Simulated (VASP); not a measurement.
# GdMg2 (Fd-3m) in VASP: a series of runs

The runs below take GdMg2 through single point, with PBEsol.

All numbers are computed with VASP 6.6.1; they aren't measurements. Logs are shortened: lines on timing, memory, paths and dates and some standing lists are left out, and cuts for length are marked.

**1. The cell of the first run**

It takes space group Fd-3m (No. 227, cubic). Conventional cell: a = 8.550 Å, b = 8.550 Å, c = 8.550 Å, α = 90.00°, β = 90.00°, γ = 90.00°. Within 4.0 Å of Mg (site symmetry -3m) lie 6 Mg at 3.02 Å and 6 Gd at 3.54 Å. Gd (site symmetry -43m) has 12 Mg at 3.54 Å and 4 Gd at 3.70 Å within 4.7 Å.

**2. Single point, PBEsol, collinear spin, ferromagnetic start**

INCAR reads:

```
PREC = Accurate
ENCUT = 520
EDIFF = 1E-6
ISMEAR = -1
SIGMA = 0.05
LREAL = False
LASPH = True
NELM = 150
ALGO = Normal
ISIF = 2
LWAVE = False
LCHARG = True
ISPIN = 2
MAGMOM = 0 0 0 0 7 7
LORBIT = 11
LMAXMIX = 6
GGA = PS
LELF = True
LVHAR = True
NBANDS = 35
```

KPOINTS reads:

```
Automatic mesh
0
Gamma
  5 5 5
```

POSCAR reads:

```
GdMg2
1.0
    0.0000000000      4.2750000000      4.2750000000
    4.2750000000      0.0000000000      4.2750000000
    4.2750000000      4.2750000000      0.0000000000
Mg Gd
4 2
Direct
    0.1250000000      0.1250000000      0.1250000000
    0.6250000000      0.1250000000      0.1250000000
    0.1250000000      0.1250000000      0.6250000000
    0.1250000000      0.6250000000      0.1250000000
    0.5000000000      0.5000000000      0.5000000000
    0.7500000000      0.7500000000      0.7500000000
```

Potentials or basis: VASP PAW PBE potentials, release 64 (Mg, Gd).

Command:

```
$ cat potpaw_PBE.64/Mg/POTCAR potpaw_PBE.64/Gd/POTCAR > POTCAR
$ mpirun -np 1 vasp_std > vasp.out
```

OUTCAR:

```text
PREC = Accurate
   ENCUT = 520
   EDIFF = 1E-6
   ISMEAR = -1
   LREAL = False
   LASPH = True
   NELM = 150
   ISIF = 2
   ISPIN = 2
   LORBIT = 11
   GGA = PS

 ion  position               nearest neighbor table
   1  0.125  0.125  0.125-   2 3.02   3 3.02   4 3.02   3 3.02   4 3.02   2 3.02   6 3.54   5 3.54
                             6 3.54   5 3.54   6 3.54   5 3.54
   2  0.625  0.125  0.125-   1 3.02   3 3.02   4 3.02   1 3.02   3 3.02   4 3.02   5 3.54   6 3.54
                             5 3.54   6 3.54   6 3.54   5 3.54
   3  0.125  0.125  0.625-   1 3.02   1 3.02   2 3.02   4 3.02   4 3.02   2 3.02   6 3.54   5 3.54
                             6 3.54   5 3.54   6 3.54   5 3.54
   4  0.125  0.625  0.125-   1 3.02   3 3.02   1 3.02   2 3.02   3 3.02   2 3.02   6 3.54   5 3.54
                             6 3.54   5 3.54   6 3.54   5 3.54
   5  0.500  0.500  0.500-   3 3.54   4 3.54   2 3.54   3 3.54   2 3.54   4 3.54   1 3.54   1 3.54
                             1 3.54   2 3.54   4 3.54   3 3.54
   6  0.750  0.750  0.750-   2 3.54   4 3.54   2 3.54   3 3.54   3 3.54   4 3.54   1 3.54   2 3.54
                             1 3.54   4 3.54   1 3.54   3 3.54

  LATTYP: Found a face centered cubic cell.
 ALAT       =     8.5500000000

  Lattice vectors:

 A1 = (   0.0000000000,   4.2750000000,   4.2750000000)
 A2 = (   4.2750000000,   0.0000000000,   4.2750000000)
 A3 = (   4.2750000000,   4.2750000000,   0.0000000000)

Analysis of symmetry for initial positions (statically):
=====================================================================
 Subroutine PRICEL returns:
 Original cell was already a primitive cell.

 Routine SETGRP: Setting up the symmetry group for a
 face centered cubic supercell.

 Subroutine GETGRP returns: Found 48 space group operations
 (whereof 24 operations were pure point group operations)
 out of a pool of 48 trial point group operations.

The static configuration has the point symmetry T_d .
 The point group associated with its full space group is O_h .

Analysis of symmetry for dynamics (positions and initial velocities):
=====================================================================
 Subroutine PRICEL returns:
 Original cell was already a primitive cell.

 Routine SETGRP: Setting up the symmetry group for a
 face centered cubic supercell.

 Subroutine GETGRP returns: Found 48 space group operations
 (whereof 24 operations were pure point group operations)
 out of a pool of 48 trial point group operations.

The dynamic configuration has the point symmetry T_d .
 The point group associated with its full space group is O_h .

Analysis of structural, dynamic, and magnetic symmetry:
=====================================================================
 Subroutine PRICEL returns:
 Original cell was already a primitive cell.

 Routine SETGRP: Setting up the symmetry group for a
 face centered cubic supercell.

 Subroutine GETGRP returns: Found 48 space group operations
 (whereof 24 operations were pure point group operations)
 out of a pool of 48 trial point group operations.

The overall configuration has the point symmetry T_d .
 The point group associated with its full space group is O_h .

 Subroutine INISYM returns: Found 48 space group operations
 (whereof 24 operations are pure point group operations),
 and found     1 'primitive' translations

----------------------------------------------------------------------------------------

                                     Primitive cell

  volume of cell :     156.2566

  direct lattice vectors                    reciprocal lattice vectors
     0.000000000  4.275000000  4.275000000    -0.116959064  0.116959064  0.116959064
     4.275000000  0.000000000  4.275000000     0.116959064 -0.116959064  0.116959064
     4.275000000  4.275000000  0.000000000     0.116959064  0.116959064 -0.116959064

  length of vectors
     6.045762979  6.045762979  6.045762979     0.202579042  0.202579042  0.202579042

  position of ions in fractional coordinates (direct lattice)
     0.125000000  0.125000000  0.125000000
     0.625000000  0.125000000  0.125000000
     0.125000000  0.125000000  0.625000000
     0.125000000  0.625000000  0.125000000
     0.500000000  0.500000000  0.500000000
     0.750000000  0.750000000  0.750000000

  ion indices of the primitive-cell ions
   primitive index   ion index
                 1           1
                 2           2
                 3           3
                 4           4
                 5           5
                 6           6

----------------------------------------------------------------------------------------

 KPOINTS: Automatic mesh

Automatic generation of k-mesh.
 Grid dimensions read from file:
 generate k-points for:    5    5    5

 Generating k-lattice:

  Cartesian coordinates                     Fractional coordinates (reciprocal lattice)
    -0.023391813  0.023391813  0.023391813     0.200000000  0.000000000  0.000000000
     0.023391813 -0.023391813  0.023391813     0.000000000  0.200000000  0.000000000
     0.023391813  0.023391813 -0.023391813     0.000000000  0.000000000  0.200000000

  Length of vectors
     0.040515808  0.040515808  0.040515808

  Shift w.r.t. Gamma in fractional coordinates (k-lattice)
     0.000000000  0.000000000  0.000000000

 Subroutine IBZKPT returns following result:
 ===========================================

 Found     10 irreducible k-points:

 Following reciprocal coordinates:
            Coordinates               Weight
  0.000000  0.000000  0.000000      1.000000
  0.200000  0.000000  0.000000      8.000000
  0.400000  0.000000  0.000000      8.000000
  0.200000  0.200000  0.000000      6.000000
  0.400000  0.200000  0.000000     24.000000
 -0.400000  0.200000  0.000000     24.000000
 -0.200000  0.200000  0.000000     12.000000
  0.400000  0.400000  0.000000      6.000000
 -0.400000  0.400000  0.000000     12.000000
 -0.400000  0.400000  0.200000     24.000000
   k-points           NKPTS =     10   k-points in BZ     NKDIM =     10   number of bands    NBANDS=     35
   number of dos      NEDOS =    301   number of ions     NIONS =      6
   total plane-waves  NPLWV = 110592
   dimension x,y,z NGX =    48 NGY =   48 NGZ =   48
   dimension x,y,z NGXF=    96 NGYF=   96 NGZF=   96
   ions per type =               4   2
   NGX,Y,Z   is equivalent  to a cutoff of  13.20, 13.20, 13.20 a.u.
   NGXF,Y,Z  is equivalent  to a cutoff of  26.40, 26.40, 26.40 a.u.
 SYSTEM =  unknown system
   PREC   = accura    normal or accurate (medium, high low for compatibility)
   ISTART =      0    job   : 0-new  1-cont  2-samecut
   ICHARG =      2    charge: 1-file 2-atom 10-const
   ISPIN  =      2    spin polarized calculation?
   LNONCOLLINEAR =      F non collinear calculations
   LSORBIT =      F    spin-orbit coupling
   LASPH  =      T    aspherical Exc in radial PAW
   ENCUT  =  520.0 eV  38.22 Ry    6.18 a.u.  11.24 11.24 11.24*2*pi/ulx,y,z
   NELM   =    150;   NELMIN=  2; NELMDL= -5     # of ELM steps
   EDIFF  = 0.1E-05   stopping-criterion for ELM
   LREAL  =      F    real-space projection
[... 7 lines left out ...]
   TEBEG  =    0.0;   TEEND  =   0.0 temperature during run
   PSTRESS=    0.0 pullay stress
   NELECT =      44.0000    total number of electrons
   NUPDOWN=      -1.0000    fix difference up-down
   EMIN   =  10.00;   EMAX   =-10.00  energy-range for DOS
   EFERMI =   0.00;   METHOD = LEGACY
   ISMEAR =    -1;   SIGMA  =   0.05  broadening in eV -4-tet -1-fermi 0-gaus
   EFERMI_NEDOS =   21; number of points for ismear=-14 and -15
   IALGO  =     38    algorithm
   IMIX   =      4    mixing-type and parameters
     AMIX     =   0.40;   BMIX     =  1.00
     AMIX_MAG =   1.60;   BMIX_MAG =  1.00
  volume/ion in A,a.u.               =      26.04       175.75
  Fermi-wavevector in a.u.,A,eV,Ry     =   1.073033  2.027738 15.665736  1.151399
  Thomas-Fermi vector in A             =   2.208820
   LORBIT       =     11    0 simple, 1 ext, 2 COOP (PROOUT), +10 PAW based schemes
   GGA     = PS    functional components
   LHFCALC =     F    Hartree Fock is set to
   AEXX    =    0.0000 exact exchange contribution
   IVDW    =     0    specifies the selected vdW correction
   LEPSILON=     F    determine dielectric tensor
   LRPA    =     F    only Hartree local field effects (RPA)
 spin polarized calculation
  energy-cutoff  :      520.00
  volume of cell :      156.26
 maximum number of plane-waves:      4279
 NGX is ok and might be reduce to    48
   NGX = 23   NGY = 23   NGZ = 23

 number of electron      44.0000014 magnetization      15.1893088

 Free energy of the ion-electron system (eV)
  ---------------------------------------------------
  ext. energy  EPLUGINS =         0.00000000
  ---------------------------------------------------
  free energy    TOTEN  =       -31.46005041 eV

  energy without entropy =      -31.39022220  energy(sigma->0) =      -31.42513631

 E-fermi :   2.5904     XC(G=0):  -9.2387

 val. band max:        2.5745905380   @ k =  -0.4000   0.2000   0.0000
 cond. band min:       2.6077833301   @ k =   0.4000   0.2000   0.0000
 fundamental gap:      0.0331927921
 Fermi energy:         2.5904062839

 spin component 1

 k-point     1 :       0.0000    0.0000    0.0000
  band No.  band energies     occupation
      1     -42.7622      1.00000
      2     -42.7331      1.00000
      3     -20.2043      1.00000
      4     -20.2043      1.00000
      5     -20.2043      1.00000
      6     -20.0553      1.00000
[... 26 lines left out ...]
     33       3.5965      0.00000
     34       5.4947      0.00000

 k-point     2 :       0.2000    0.0000    0.0000
  band No.  band energies     occupation
      1     -42.7602      1.00000
      2     -42.7351      1.00000
      3     -20.2101      1.00000
      4     -20.2101      1.00000
      5     -20.2029      1.00000
      6     -20.0580      1.00000
[... 288 lines left out ...]
 k-point    10 :      -0.4000    0.4000    0.2000
  band No.  band energies     occupation
      1     -42.7513      1.00000
      2     -42.7440      1.00000
      3     -20.2371      1.00000
      4     -20.2312      1.00000
      5     -20.1552      1.00000
      6     -20.1073      1.00000
[... 26 lines left out ...]
     33       3.5450      0.00000
     34       4.3978      0.00000
 Fermi energy:         2.5904062839

 spin component 2

 k-point     1 :       0.0000    0.0000    0.0000
  band No.  band energies     occupation
      1     -39.5715      1.00000
      2     -39.5348      1.00000
      3     -17.8889      1.00000
      4     -17.8889      1.00000
      5     -17.8889      1.00000
      6     -17.7115      1.00000
[... 26 lines left out ...]
     33       4.2057      0.00000
     34       6.1571      0.00000

 k-point     2 :       0.2000    0.0000    0.0000
  band No.  band energies     occupation
      1     -39.5689      1.00000
      2     -39.5374      1.00000
      3     -17.8965      1.00000
      4     -17.8965      1.00000
      5     -17.8888      1.00000
      6     -17.7137      1.00000
[... 288 lines left out ...]
 k-point    10 :      -0.4000    0.4000    0.2000
  band No.  band energies     occupation
      1     -39.5577      1.00000
      2     -39.5486      1.00000
      3     -17.9324      1.00000
      4     -17.9244      1.00000
      5     -17.8316      1.00000
      6     -17.7734      1.00000
[... 26 lines left out ...]
     33       4.3426      0.00000
     34       5.0083      0.00000
 [bands above 34 left out]

------------------------ aborting loop because EDIFF is reached ----------------------------------------

  FORCE on cell =-STRESS in cart. coord.  units (eV):
  Direction    XX          YY          ZZ          XY          YZ          ZX
  --------------------------------------------------------------------------------------
  -------------------------------------------------------------------------------------
  Total       -0.8184485     -0.8184485     -0.8184485     -0.0000000      0.0000000     -0.0000000
  in kB       -8.3919639     -8.3919639     -8.3919639     -0.0000000      0.0000000     -0.0000000
  external PRESSURE =      -8.3919639 kB  Pullay stress =       0.0000000 kB

 VOLUME and BASIS-vectors are now :
 -----------------------------------------------------------------------------
  energy-cutoff  :      520.00
  volume of cell :      156.26
      direct lattice vectors                 reciprocal lattice vectors
     0.000000000  4.275000000  4.275000000    -0.116959064  0.116959064  0.116959064
     4.275000000  0.000000000  4.275000000     0.116959064 -0.116959064  0.116959064
     4.275000000  4.275000000  0.000000000     0.116959064  0.116959064 -0.116959064

 POSITION                                       TOTAL-FORCE (eV/Angst)
 -----------------------------------------------------------------------------------
      1.06875      1.06875      1.06875        -0.000000     -0.000000      0.000000
      1.06875      3.20625      3.20625        -0.000000     -0.000000      0.000000
      3.20625      3.20625      1.06875        -0.000000     -0.000000      0.000000
      3.20625      1.06875      3.20625        -0.000000     -0.000000      0.000000
      4.27500      4.27500      4.27500        -0.000000     -0.000000     -0.000000
      6.41250      6.41250      6.41250         0.000000      0.000000      0.000000
 -----------------------------------------------------------------------------------
    total drift:                               -0.000000     -0.000000     -0.000000

  FREE ENERGIE OF THE ION-ELECTRON SYSTEM (eV)
  ---------------------------------------------------
  free  energy   TOTEN  =       -31.4600504118 eV

  energy  without entropy=      -31.3902222006  energy(sigma->0) =      -31.42513631

 total charge

# of ion       s       p       d       f       tot
--------------------------------------------------
    1        0.220   0.143   0.011   0.000   0.374
    2        0.220   0.143   0.011   0.000   0.374
    3        0.220   0.143   0.011   0.000   0.374
    4        0.220   0.143   0.011   0.000   0.374
    5        2.050   5.565   0.514   7.012  15.141
    6        2.050   5.565   0.514   7.012  15.141
--------------------------------------------------
tot          4.979  11.703   1.070  14.025  31.777

 magnetization (x)

# of ion       s       p       d       f       tot
--------------------------------------------------
    1       -0.005   0.007   0.001   0.000   0.003
    2       -0.005   0.007   0.001   0.000   0.003
    3       -0.005   0.007   0.001   0.000   0.003
    4       -0.005   0.007   0.001   0.000   0.003
    5        0.005  -0.060   0.196   6.789   6.930
    6        0.005  -0.060   0.196   6.789   6.930
--------------------------------------------------
tot         -0.009  -0.093   0.397  13.578  13.873
```

Wall time 4.1 min (1 thread of Intel Xeon 6975P-C (Granite Rapids), shared host); peak memory 0.45 GiB.

What came out:

```yaml
Free_energy: -31.4601 eV
Pressure: -0.8 GPa
Net_moment: 15.19 μB per cell
Site_moments: Mg +0.00; Gd +6.93 μB
Valence_electrons_inside_the_program's_atomic_spheres: Mg 0.37; Gd 15.14
```

Caveat: the PAW data sets were made with another functional, which shifts forces and pressure a little; spin-orbit coupling is left out, which moves the levels of the heavy elements; semilocal functionals describe open f shells poorly, which spoils levels, moments and volumes. The state reached can hang on the start; a lower one may exist.

(Part 1 of 2 ends here.)
